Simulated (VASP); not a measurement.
# Ag4Bi3S4Cl8 (a cell with a defect) in VASP: a series of runs, part 2 of 2

VASP 6.6.1. The steps go on from the part before.

### Step 3. Single point, PBE

The input, INCAR:

```
SYSTEM = Ag4Bi3S4Cl8
PREC     = Accurate       ! precision mode
ENCUT    = 520            ! plane-wave cutoff, eV
EDIFF    = 1E-6           ! SCF threshold, eV
ISMEAR   = -1             ! smearing method
SIGMA    = 0.05           ! smearing width, eV
LREAL    = Auto         
LASPH    = .True.         ! aspherical terms in the spheres
NELM     = 60             ! most SCF steps
ALGO     = Fast           ! electronic algorithm
ISIF     = 2              ! what is computed and relaxed
LWAVE    = .False.        ! write WAVECAR
LCHARG   = .False.        ! write CHGCAR
GGA      = PE             ! functional
NBANDS   = 100            ! bands
```

The input, KPOINTS:

```
regular mesh
0
Gamma
  2 2 2
  0 0 0
```

The input, POSCAR:

```
Ag4Bi3S4Cl8
1.0
    7.9637200000      0.0000000000      0.0000000000
    1.9909300000     -6.8747500000      0.0000000000
    0.0000000000      0.0000000000     -8.8481320000
Cl Bi Ag S
8 3 4 4
Direct
    0.1651219855      0.3563669952      0.4319943464
    0.3505121236      0.7174810720      0.9495102469
    0.3505125032      0.7174855813      0.5492779719
    0.1651206639      0.3563652496      0.0667953417
    0.6688350516      0.2578442852      0.4573671595
    0.8088452025      0.6829794538      0.9365112320
    0.8088448360      0.6829763991      0.5622786821
    0.6688364556      0.2578482127      0.0414279534
    0.3675118908      0.5960346194      0.2493935443
    0.7106125293      0.4170125459      0.7493978390
    0.9042102122      0.5502825557      0.2493959177
    0.0128575489     -0.0169211971      0.5120068281
    0.0128624228     -0.0169195971     -0.0132166880
    0.4898027118      0.0037240627      0.5101528775
    0.4898034686      0.0037230445     -0.0113614942
    0.3870639471      0.1664227790      0.7493963698
    0.0445781323      0.8424290338      0.2493944485
    1.0194106314      0.1580940398      0.7493945615
    0.5430778957      0.8637233354      0.2493960307
```

Potentials or basis: VASP PAW PBE potentials, release 64 (Cl, Bi_d, Ag, S).

On the command line:

```console
$ cat potpaw_PBE.64/Cl/POTCAR potpaw_PBE.64/Bi_d/POTCAR potpaw_PBE.64/Ag/POTCAR potpaw_PBE.64/S/POTCAR > POTCAR
$ mpirun -np 1 vasp_std > vasp.out
```

Run time: 8.3 min. Hardware: 1 thread of Intel Xeon Platinum 8488C (Sapphire Rapids), shared host; peak memory 0.65 GiB.

The run converged. Its results:

```
Free energy            : -61.7934 eV
Pressure               : -0.2 GPa
Largest force          : 0.017 eV/Å
Band gap on the k mesh : none (metal or under the smearing width)
```

Forces in eV/Å, atoms in the order of the input:
```
Cl  -0.011 -0.010  0.008
Cl  -0.004  0.003  0.012
Cl  -0.004  0.003 -0.012
Cl  -0.011 -0.010 -0.008
Cl  -0.004  0.007  0.011
Cl   0.008 -0.001 -0.001
Cl   0.008 -0.001  0.001
Cl  -0.004  0.007 -0.011
Bi   0.001 -0.003  0.000
Bi   0.009  0.006  0.000
Bi   0.015  0.001  0.000
Ag  -0.005  0.006 -0.006
Ag  -0.005  0.006  0.006
Ag   0.005 -0.005  0.001
Ag   0.005 -0.005 -0.001
S    0.006 -0.001  0.000
S   -0.007  0.014  0.000
S   -0.006 -0.011  0.000
S    0.006 -0.005  0.000
```

Stress tensor (GPa, compression positive):
```
-0.25  0.47  0.00
 0.47 -0.49  0.00
 0.00  0.00  0.14
```

Levels at points of the mesh, in eV from the Fermi level:
```tsv
k point	band 81	band 82	band 83	band 84	band 85	band 86	band 87	band 88	band 89	band 90
(0.00, 0.00, 0.00)	-1.12	-0.89	-0.49	-0.24	0.17	0.29	1.78	2.37	2.81	2.84
(0.50, 0.00, 0.00)	-0.90	-0.53	-0.10	-0.10	-0.01	0.25	2.06	2.19	2.80	2.81
(0.00, 0.50, 0.00)	-0.97	-0.63	-0.31	-0.05	0.06	0.32	1.59	2.62	2.78	2.81
(0.50, 0.50, 0.00)	-1.04	-0.79	-0.26	-0.11	-0.01	0.29	2.19	2.48	2.86	2.90
(0.00, 0.00, 0.50)	-0.90	-0.65	-0.56	-0.15	-0.12	0.28	2.18	2.20	2.51	2.76
(0.50, 0.00, 0.50)	-0.89	-0.43	-0.28	-0.21	0.01	0.20	2.06	2.29	2.44	2.75
(0.00, 0.50, 0.50)	-0.92	-0.41	-0.40	-0.15	-0.11	0.23	2.02	2.12	2.35	2.48
(0.50, 0.50, 0.50)	-0.92	-0.51	-0.42	-0.29	-0.15	0.08	2.31	2.47	2.65	2.65
```

Caveat: the k mesh is coarse (spacing up to 0.46 Å⁻¹), so the values aren't converged; spin-orbit coupling is left out, which moves the levels of the heavy elements; an odd number of electrons without spin polarisation forces a metal; a magnetic or distorted state may lie lower.

### Step 4. Single point, PBE

The input, INCAR:

```
PREC = Accurate
ENCUT = 520
EDIFF = 1E-7
ISMEAR = -1
SIGMA = 0.05
LREAL = Auto
LASPH = T
NELM = 100
ALGO = Fast
ISIF = 2
LWAVE = F
LCHARG = F
GGA = PE
NBANDS = 100
```

The input, KPOINTS:

```
regular mesh
0
Gamma
  2 2 2
```

The input, POSCAR:

```
Ag4Bi3S4Cl8
1.0
    7.9637200000      0.0000000000      0.0000000000
    1.9909300000     -6.8747500000      0.0000000000
    0.0000000000      0.0000000000     -8.8481320000
Cl Bi Ag S
8 3 4 4
Direct
    0.1074384248      0.3562337540      0.4353281574
    0.3425385535      0.6508641041      0.9476616081
    0.3424944523      0.6508024292      0.5510441074
    0.1074016648      0.3563953598      0.0632239664
    0.7170951736      0.2887373359      0.5445902028
    0.7998094669      0.7722392814      0.9517804436
    0.7998871414      0.7719983999      0.5469544306
    0.7170623376      0.2888842503     -0.0454962697
    0.3566231990      0.5800699662      0.2493722969
    0.8793769226      0.4352596094      0.7495145868
    0.8601348419      0.5933623768      0.2493681152
    0.0568658922     -0.0280642932      0.5024463921
    0.0569377544     -0.0281553511     -0.0037487009
    0.4580264162     -0.0154425979      0.5120909137
    0.4579743011     -0.0153772864     -0.0133101541
    0.3566096562      0.1514616532      0.7493700365
    0.0512184772      0.8392798284      0.2493628034
    1.1183262421      0.0854851449      0.7493554572
    0.5071010312      0.8634117604      0.2493837117
```

Potentials or basis: VASP PAW PBE potentials, release 64 (Cl, Bi_d, Ag, S).

On the command line:

```console
$ cat potpaw_PBE.64/Cl/POTCAR potpaw_PBE.64/Bi_d/POTCAR potpaw_PBE.64/Ag/POTCAR potpaw_PBE.64/S/POTCAR > POTCAR
$ mpirun -np 1 vasp_std > vasp.out
```

OUTCAR:

```text
PREC = Accurate
   ENCUT = 520
   EDIFF = 1E-7
   ISMEAR = -1
   LREAL = Auto
   LASPH = T
   NELM = 100
   ISIF = 2
   GGA = PE

 ion  position               nearest neighbor table
   1  0.107  0.356  0.435-  11 2.76  12 2.95  10 3.28
   2  0.343  0.651  0.948-   9 2.71  13 2.78  15 2.81
   3  0.342  0.651  0.551-   9 2.71  12 2.78  14 2.81
   4  0.107  0.356  0.063-  11 2.76  13 2.95  10 3.28
   5  0.717  0.289  0.545-  10 2.61  12 3.03
   6  0.800  0.772  0.952-  15 2.74  13 2.83  11 2.91  10 2.93
[... 1025 lines left out ...]
  Total        6.5970785      6.8662995      5.0585064      1.0788215      0.0027048      0.0038893
  in kB       21.8191460     22.7095664     16.7304801      3.5680890      0.0089459      0.0128635
  external PRESSURE =      20.4197308 kB  Pullay stress =       0.0000000 kB

 VOLUME and BASIS-vectors are now :
 -----------------------------------------------------------------------------
  energy-cutoff  :      520.00
  volume of cell :      484.42
      direct lattice vectors                 reciprocal lattice vectors
     7.963720000  0.000000000  0.000000000     0.125569457  0.036364959  0.000000000
     1.990930000 -6.874750000  0.000000000     0.000000000 -0.145459835  0.000000000
     0.000000000  0.000000000 -8.848132000     0.000000000  0.000000000 -0.113018205

 POSITION                                       TOTAL-FORCE (eV/Angst)
 -----------------------------------------------------------------------------------
      1.56485     -2.44902     -3.85184         0.012833      0.003196     -0.000851
      4.02371     -4.47453     -8.38503         0.005033     -0.019874     -0.004662
      4.02323     -4.47410     -4.87571         0.004434     -0.019302      0.005773
      1.56487     -2.45013     -0.55941         0.013142      0.002903      0.001306
      6.28560     -1.98500     -4.81861        -0.004539      0.007447      0.013123
      7.90693     -5.30895     -8.42148        -0.000720      0.011918      0.004035
[... 11 lines left out ...]
      1.11251     -0.58769     -6.63040         0.091205     -0.029134     -0.000516
      5.75740     -5.93574     -2.20658         0.001607     -0.006605      0.000131
 -----------------------------------------------------------------------------------
    total drift:                               -0.006259      0.011282     -0.002893

  FREE ENERGIE OF THE ION-ELECTRON SYSTEM (eV)
  ---------------------------------------------------
  free  energy   TOTEN  =       -62.6906708245 eV

  energy  without entropy=      -62.6491343372  energy(sigma->0) =      -62.66990258
```

OSZICAR:

```text
N       E                     dE             d eps       ncg     rms          rms(c)
DAV:   1     0.162349986940E+04    0.16235E+04   -0.77977E+04  1600   0.164E+03
DAV:   2     0.160322300273E+03   -0.14632E+04   -0.14098E+04  1768   0.398E+02
DAV:   3    -0.544708841524E+02   -0.21479E+03   -0.20916E+03  1920   0.166E+02
DAV:   4    -0.670377285730E+02   -0.12567E+02   -0.12389E+02  1824   0.431E+01
DAV:   5    -0.676561106720E+02   -0.61838E+00   -0.61695E+00  2192   0.971E+00    0.215E+01
RMM:   6    -0.628356149234E+02    0.48205E+01   -0.11233E+01  1788   0.919E+00    0.153E+01
RMM:   7    -0.627083491018E+02    0.12727E+00   -0.41195E+00  1834   0.473E+00    0.651E+00
RMM:   8    -0.626878854603E+02    0.20464E-01   -0.58504E-01  2360   0.312E+00    0.239E+00
RMM:   9    -0.626857886912E+02    0.20968E-02   -0.20097E-01  2402   0.156E+00    0.473E-01
RMM:  10    -0.626890108760E+02   -0.32222E-02   -0.43462E-02  2523   0.693E-01    0.294E-01
RMM:  11    -0.626900959359E+02   -0.10851E-02   -0.63673E-03  2411   0.257E-01    0.161E-01
RMM:  12    -0.626905635079E+02   -0.46757E-03   -0.11184E-03  2151   0.123E-01    0.519E-02
RMM:  13    -0.626906455258E+02   -0.82018E-04   -0.40717E-04  2504   0.672E-02    0.283E-02
RMM:  14    -0.626906660782E+02   -0.20552E-04   -0.92698E-05  2412   0.315E-02    0.968E-03
RMM:  15    -0.626906700098E+02   -0.39316E-05   -0.19248E-05  2632   0.146E-02    0.468E-03
RMM:  16    -0.626906705416E+02   -0.53183E-06   -0.43677E-06  2432   0.636E-03    0.214E-03
RMM:  17    -0.626906708428E+02   -0.30113E-06   -0.92563E-07  2014   0.311E-03    0.119E-03
RMM:  18    -0.626906708245E+02    0.18234E-07   -0.23097E-07  1217   0.172E-03
   1 F= -.62690671E+02 E0= -.62669903E+02  d E =-.415365E-01
```

stdout:

```text
POSCAR found type information on POSCAR ClBiAgS
 POSCAR found :  4 types and      19 ions
 scaLAPACK will be used
 LDA part: xc-table for (Slater+PW92), standard interpolation
 POSCAR, INCAR and KPOINTS ok, starting setup
 FFT: planning ... GRIDC
 FFT: planning ... GRID_SOFT
 FFT: planning ... GRID
 WAVECAR not read
 entering main loop
```

It took 8.2 min on 1 thread of Intel Xeon Platinum 8488C (Sapphire Rapids), shared host; peak memory 0.64 GiB.

What came out:

| Property | Result |
| --- | --- |
| Free energy | -62.6907 eV |
| Pressure | 2.0 GPa |
| Largest force | 0.096 eV/Å |
| Band gap on the k mesh | none (metal or under the smearing width) |

Forces on the atoms (eV/Å):
```
Cl   0.013  0.003 -0.001
Cl   0.005 -0.020 -0.005
Cl   0.004 -0.019  0.006
Cl   0.013  0.003  0.001
Cl  -0.005  0.007  0.013
Cl  -0.001  0.012  0.004
Cl  -0.001  0.012 -0.003
Cl  -0.004  0.007 -0.012
Bi  -0.015 -0.005  0.001
Bi  -0.041  0.006 -0.001
Bi   0.034  0.004 -0.001
Ag  -0.005  0.001  0.001
Ag  -0.008  0.001 -0.002
Ag   0.005  0.001 -0.005
Ag   0.003  0.003  0.005
S   -0.092  0.023  0.000
S    0.000 -0.003  0.000
S    0.091 -0.029 -0.001
S    0.002 -0.007  0.000
```

Caveat: the k mesh is coarse (spacing up to 0.46 Å⁻¹), so the values aren't converged; spin-orbit coupling is left out, which moves the levels of the heavy elements; an odd number of electrons without spin polarisation forces a metal; a magnetic or distorted state may lie lower.

### Step 5. Single point, PBE

The input, INCAR:

```
SYSTEM = Ag4Bi3S4Cl8
PREC     = Accurate       ! precision mode
ENCUT    = 520            ! plane-wave cutoff, eV
EDIFF    = 1E-6           ! SCF threshold, eV
ISMEAR   = -1             ! smearing method
SIGMA    = 0.05           ! smearing width, eV
LREAL    = Auto         
LASPH    = .TRUE.         ! aspherical terms in the spheres
NELM     = 100            ! most SCF steps
ALGO     = Fast           ! electronic algorithm
ISIF     = 2              ! what is computed and relaxed
LWAVE    = .FALSE.        ! write WAVECAR
LCHARG   = .FALSE.        ! write CHGCAR
GGA      = PE             ! functional
NBANDS   = 100            ! bands
```

The input, KPOINTS:

```
regular mesh
0
G
  2 2 2
  0 0 0
```

The input, POSCAR:

```
Ag4Bi3S4Cl8
1.0
    7.9637200000      0.0000000000      0.0000000000
    1.9909300000     -6.8747500000      0.0000000000
    0.0000000000      0.0000000000     -8.8481320000
Cl Bi Ag S
8 3 4 4
Direct
    0.1065529585      0.3472889923      0.4371770222
    0.3206653589      0.6142028437      0.9241687398
    0.3192621580      0.6163358668      0.5749158127
    0.1055984046      0.3473617222      0.0611096218
    0.6852170963      0.3635064548      0.4398888941
    0.8197804350      0.7982732463      0.9361427926
    0.8202556579      0.7988892687      0.5620537759
    0.6854166811      0.3605864941      0.0616406943
    0.3883604183      0.5200074185      0.2498486686
    1.0621370737      0.5269942907      0.7496583460
    0.8442094882      0.5834559802      0.2497437877
    0.0706920172     -0.0095610749      0.4852755361
    0.0707753069     -0.0102031347      0.0123293821
    0.4522539633     -0.0640208008      0.5162038722
    0.4519734555     -0.0648164661     -0.0182046335
    0.3434556321      0.1173017201      0.7491256912
    0.0798563198      0.8145628568      0.2489253099
    1.0838670913      0.1084849631      0.7489540165
    0.5070937188      0.8292886287      0.2491131461
```

On the command line:

```console
$ cat potpaw_PBE.64/Cl/POTCAR potpaw_PBE.64/Bi_d/POTCAR potpaw_PBE.64/Ag/POTCAR potpaw_PBE.64/S/POTCAR > POTCAR
$ mpirun -np 1 vasp_std > vasp.out
```

It took 7.6 min on 1 thread of Intel Xeon Platinum 8488C (Sapphire Rapids), shared host; peak memory 0.64 GiB.

It converged, with:

| Quantity | Value |
| --- | --- |
| Free energy | -62.6335 eV |
| Pressure | 1.3 GPa |
| Largest force | 0.392 eV/Å |
| Band gap on the k mesh | none (metal or under the smearing width) |

Forces in eV/Å, atoms in the order of the input:
```
Cl   0.122  0.157 -0.002
Cl   0.024 -0.239 -0.088
Cl   0.025 -0.237  0.089
Cl   0.123  0.155  0.004
Cl  -0.045  0.026  0.025
Cl  -0.029  0.169 -0.036
Cl  -0.033  0.169  0.038
Cl  -0.047  0.022 -0.020
Bi  -0.040 -0.163  0.001
Bi   0.148  0.362 -0.004
Bi  -0.056  0.081  0.002
Ag  -0.210  0.012 -0.057
Ag  -0.208  0.010  0.055
Ag   0.138 -0.083  0.001
Ag   0.138 -0.083 -0.004
S    0.267 -0.084 -0.001
S   -0.114 -0.107  0.001
S   -0.276 -0.124 -0.003
S    0.075 -0.043 -0.001
```

Stress tensor (GPa, compression positive):
```
 2.11 -0.34  0.01
-0.34  0.71  0.01
 0.01  0.01  1.04
```

Levels at points of the mesh, in eV from the Fermi level:
| k point | band 81 | band 82 | band 83 | band 84 | band 85 | band 86 | band 87 | band 88 |
| --- | --- | --- | --- | --- | --- | --- | --- | --- |
| (0.00, 0.00, 0.00) | -1.19 | -1.00 | -0.96 | -0.28 | 0.21 | 1.83 | 1.90 | 2.43 |
| (0.50, 0.00, 0.00) | -0.89 | -0.74 | -0.70 | -0.32 | -0.03 | 1.40 | 1.92 | 2.46 |
| (0.00, 0.50, 0.00) | -1.16 | -1.07 | -0.66 | -0.58 | 0.18 | 1.43 | 2.10 | 2.21 |
| (0.50, 0.50, 0.00) | -1.02 | -0.85 | -0.61 | -0.48 | 0.01 | 1.74 | 2.06 | 2.37 |
| (0.00, 0.00, 0.50) | -1.15 | -1.05 | -0.75 | -0.09 | 0.04 | 1.78 | 2.08 | 2.10 |
| (0.50, 0.00, 0.50) | -0.97 | -0.69 | -0.64 | -0.42 | -0.04 | 1.74 | 2.08 | 2.19 |
| (0.00, 0.50, 0.50) | -1.03 | -1.00 | -0.83 | -0.32 | -0.18 | 1.50 | 1.92 | 1.96 |
| (0.50, 0.50, 0.50) | -1.03 | -0.77 | -0.65 | -0.58 | -0.21 | 1.53 | 2.15 | 2.24 |

Caveat: the k mesh is coarse (spacing up to 0.46 Å⁻¹), so the values aren't converged; spin-orbit coupling is left out, which moves the levels of the heavy elements; an odd number of electrons without spin polarisation forces a metal; a magnetic or distorted state may lie lower.

### Step 6. Single point, PBE

The input, INCAR:

```
SYSTEM = Ag4Bi3S4Cl8
ALGO = Fast ; EDIFF = 1E-6
ENCUT = 520 ; GGA = PE
ISIF = 2 ; ISMEAR = -1
LASPH = .TRUE. ; LCHARG = .FALSE.
LREAL = Auto ; LWAVE = .FALSE.
NBANDS = 100 ; NELM = 100
PREC = Accurate ; SIGMA = 0.05
```

The input, KPOINTS:

```
k-points
0
G
  2 2 2
  0 0 0
```

The input, POSCAR:

```
Ag4Bi3S4Cl8
1.0
    7.9637200000      0.0000000000      0.0000000000
    1.9909300000     -6.8747500000      0.0000000000
    0.0000000000      0.0000000000     -8.8481320000
Cl Bi Ag S
8 3 4 4
Direct
    0.1695491658      0.2880884396      0.4397030921
    0.3129825240      0.7030196007      0.9490153402
    0.3129749907      0.7029819266      0.5496929747
    0.1695437511      0.2880769483      0.0590165246
    0.6797444162      0.3517169352      0.4354522514
    0.8297397144      0.7374188152      0.9500621148
    0.8297182565      0.7373770683      0.5486655262
    0.6797207348      0.3517925743      0.0632361723
    0.3554494802      0.5819852358      0.2493383914
    1.1528119927      0.3809290520      0.7493554572
    0.8361866068      0.5587132623      0.2493738791
    0.0096558054     -0.0130844031      0.5061521460
    0.0096435908     -0.0130420743     -0.0074163677
    0.5007165254     -0.0298243572      0.5143672133
    0.5007334907     -0.0297962835     -0.0156194550
    0.4663157125      0.1501932434      0.7493646116
    0.0408457425      0.8526100585      0.2493583956
    0.9507208334      0.1537746100      0.7493626903
    0.5348713499      0.8455020183      0.2493683412
```

Potentials or basis: VASP PAW PBE potentials, release 64 (Cl, Bi_d, Ag, S).

On the command line:

```console
$ cat potpaw_PBE.64/Cl/POTCAR potpaw_PBE.64/Bi_d/POTCAR potpaw_PBE.64/Ag/POTCAR potpaw_PBE.64/S/POTCAR > POTCAR
$ mpirun -np 1 vasp_std > vasp.out
```

Run time: 7.8 min. Hardware: 1 thread of Intel Xeon Platinum 8488C (Sapphire Rapids), shared host; peak memory 0.63 GiB.

The run converged. Its results:

| Property | Result |
| --- | --- |
| Free energy | -62.4621 eV |
| Pressure | 0.3 GPa |
| Largest force | 0.019 eV/Å |
| Band gap on the k mesh | none (metal or under the smearing width) |

Forces in eV/Å, atoms in the order of the input:
```
Cl  -0.002  0.003 -0.001
Cl   0.004 -0.003 -0.005
Cl   0.004 -0.003  0.004
Cl  -0.001  0.002  0.000
Cl   0.001  0.001  0.002
Cl   0.002 -0.012 -0.007
Cl   0.002 -0.012  0.005
Cl   0.002  0.000 -0.004
Bi  -0.013 -0.001  0.001
Bi   0.001  0.001  0.004
Bi  -0.012  0.009  0.011
Ag  -0.001  0.001 -0.007
Ag  -0.002  0.003  0.005
Ag   0.004  0.007 -0.003
Ag   0.003  0.006  0.001
S   -0.001 -0.003  0.000
S    0.002  0.000 -0.002
S    0.011  0.000 -0.002
S   -0.003  0.000 -0.002
```

Stress tensor (GPa, compression positive):
```
 0.86 -0.06  0.00
-0.06 -0.40  0.00
 0.00  0.00  0.56
```

Levels at points of the mesh, in eV from the Fermi level:
```csv
k point,band 80,band 81,band 82,band 83,band 84,band 85,band 86,band 87,band 88,band 89
"(0.00, 0.00, 0.00)",-1.07,-0.97,-0.85,-0.34,-0.34,-0.07,0.27,2.36,3.00,3.09
"(0.50, 0.00, 0.00)",-0.80,-0.74,-0.74,-0.32,-0.14,0.04,0.33,2.38,2.70,3.12
"(0.00, 0.50, 0.00)",-0.95,-0.92,-0.88,-0.16,-0.12,0.03,0.41,2.12,2.96,2.96
"(0.50, 0.50, 0.00)",-0.98,-0.81,-0.76,-0.38,-0.25,0.02,0.33,2.67,2.99,3.20
"(0.00, 0.00, 0.50)",-0.90,-0.84,-0.53,-0.39,-0.27,-0.26,0.17,2.51,2.74,2.79
"(0.50, 0.00, 0.50)",-0.73,-0.72,-0.65,-0.46,-0.27,0.07,0.18,2.29,2.85,2.90
"(0.00, 0.50, 0.50)",-0.92,-0.87,-0.51,-0.37,-0.19,0.08,0.20,2.28,2.53,2.64
"(0.50, 0.50, 0.50)",-0.96,-0.80,-0.73,-0.52,-0.33,-0.11,0.15,2.67,2.85,2.89
```

Caveat: the k mesh is coarse (spacing up to 0.46 Å⁻¹), so the values aren't converged; spin-orbit coupling is left out, which moves the levels of the heavy elements; an odd number of electrons without spin polarisation forces a metal; a magnetic or distorted state may lie lower.
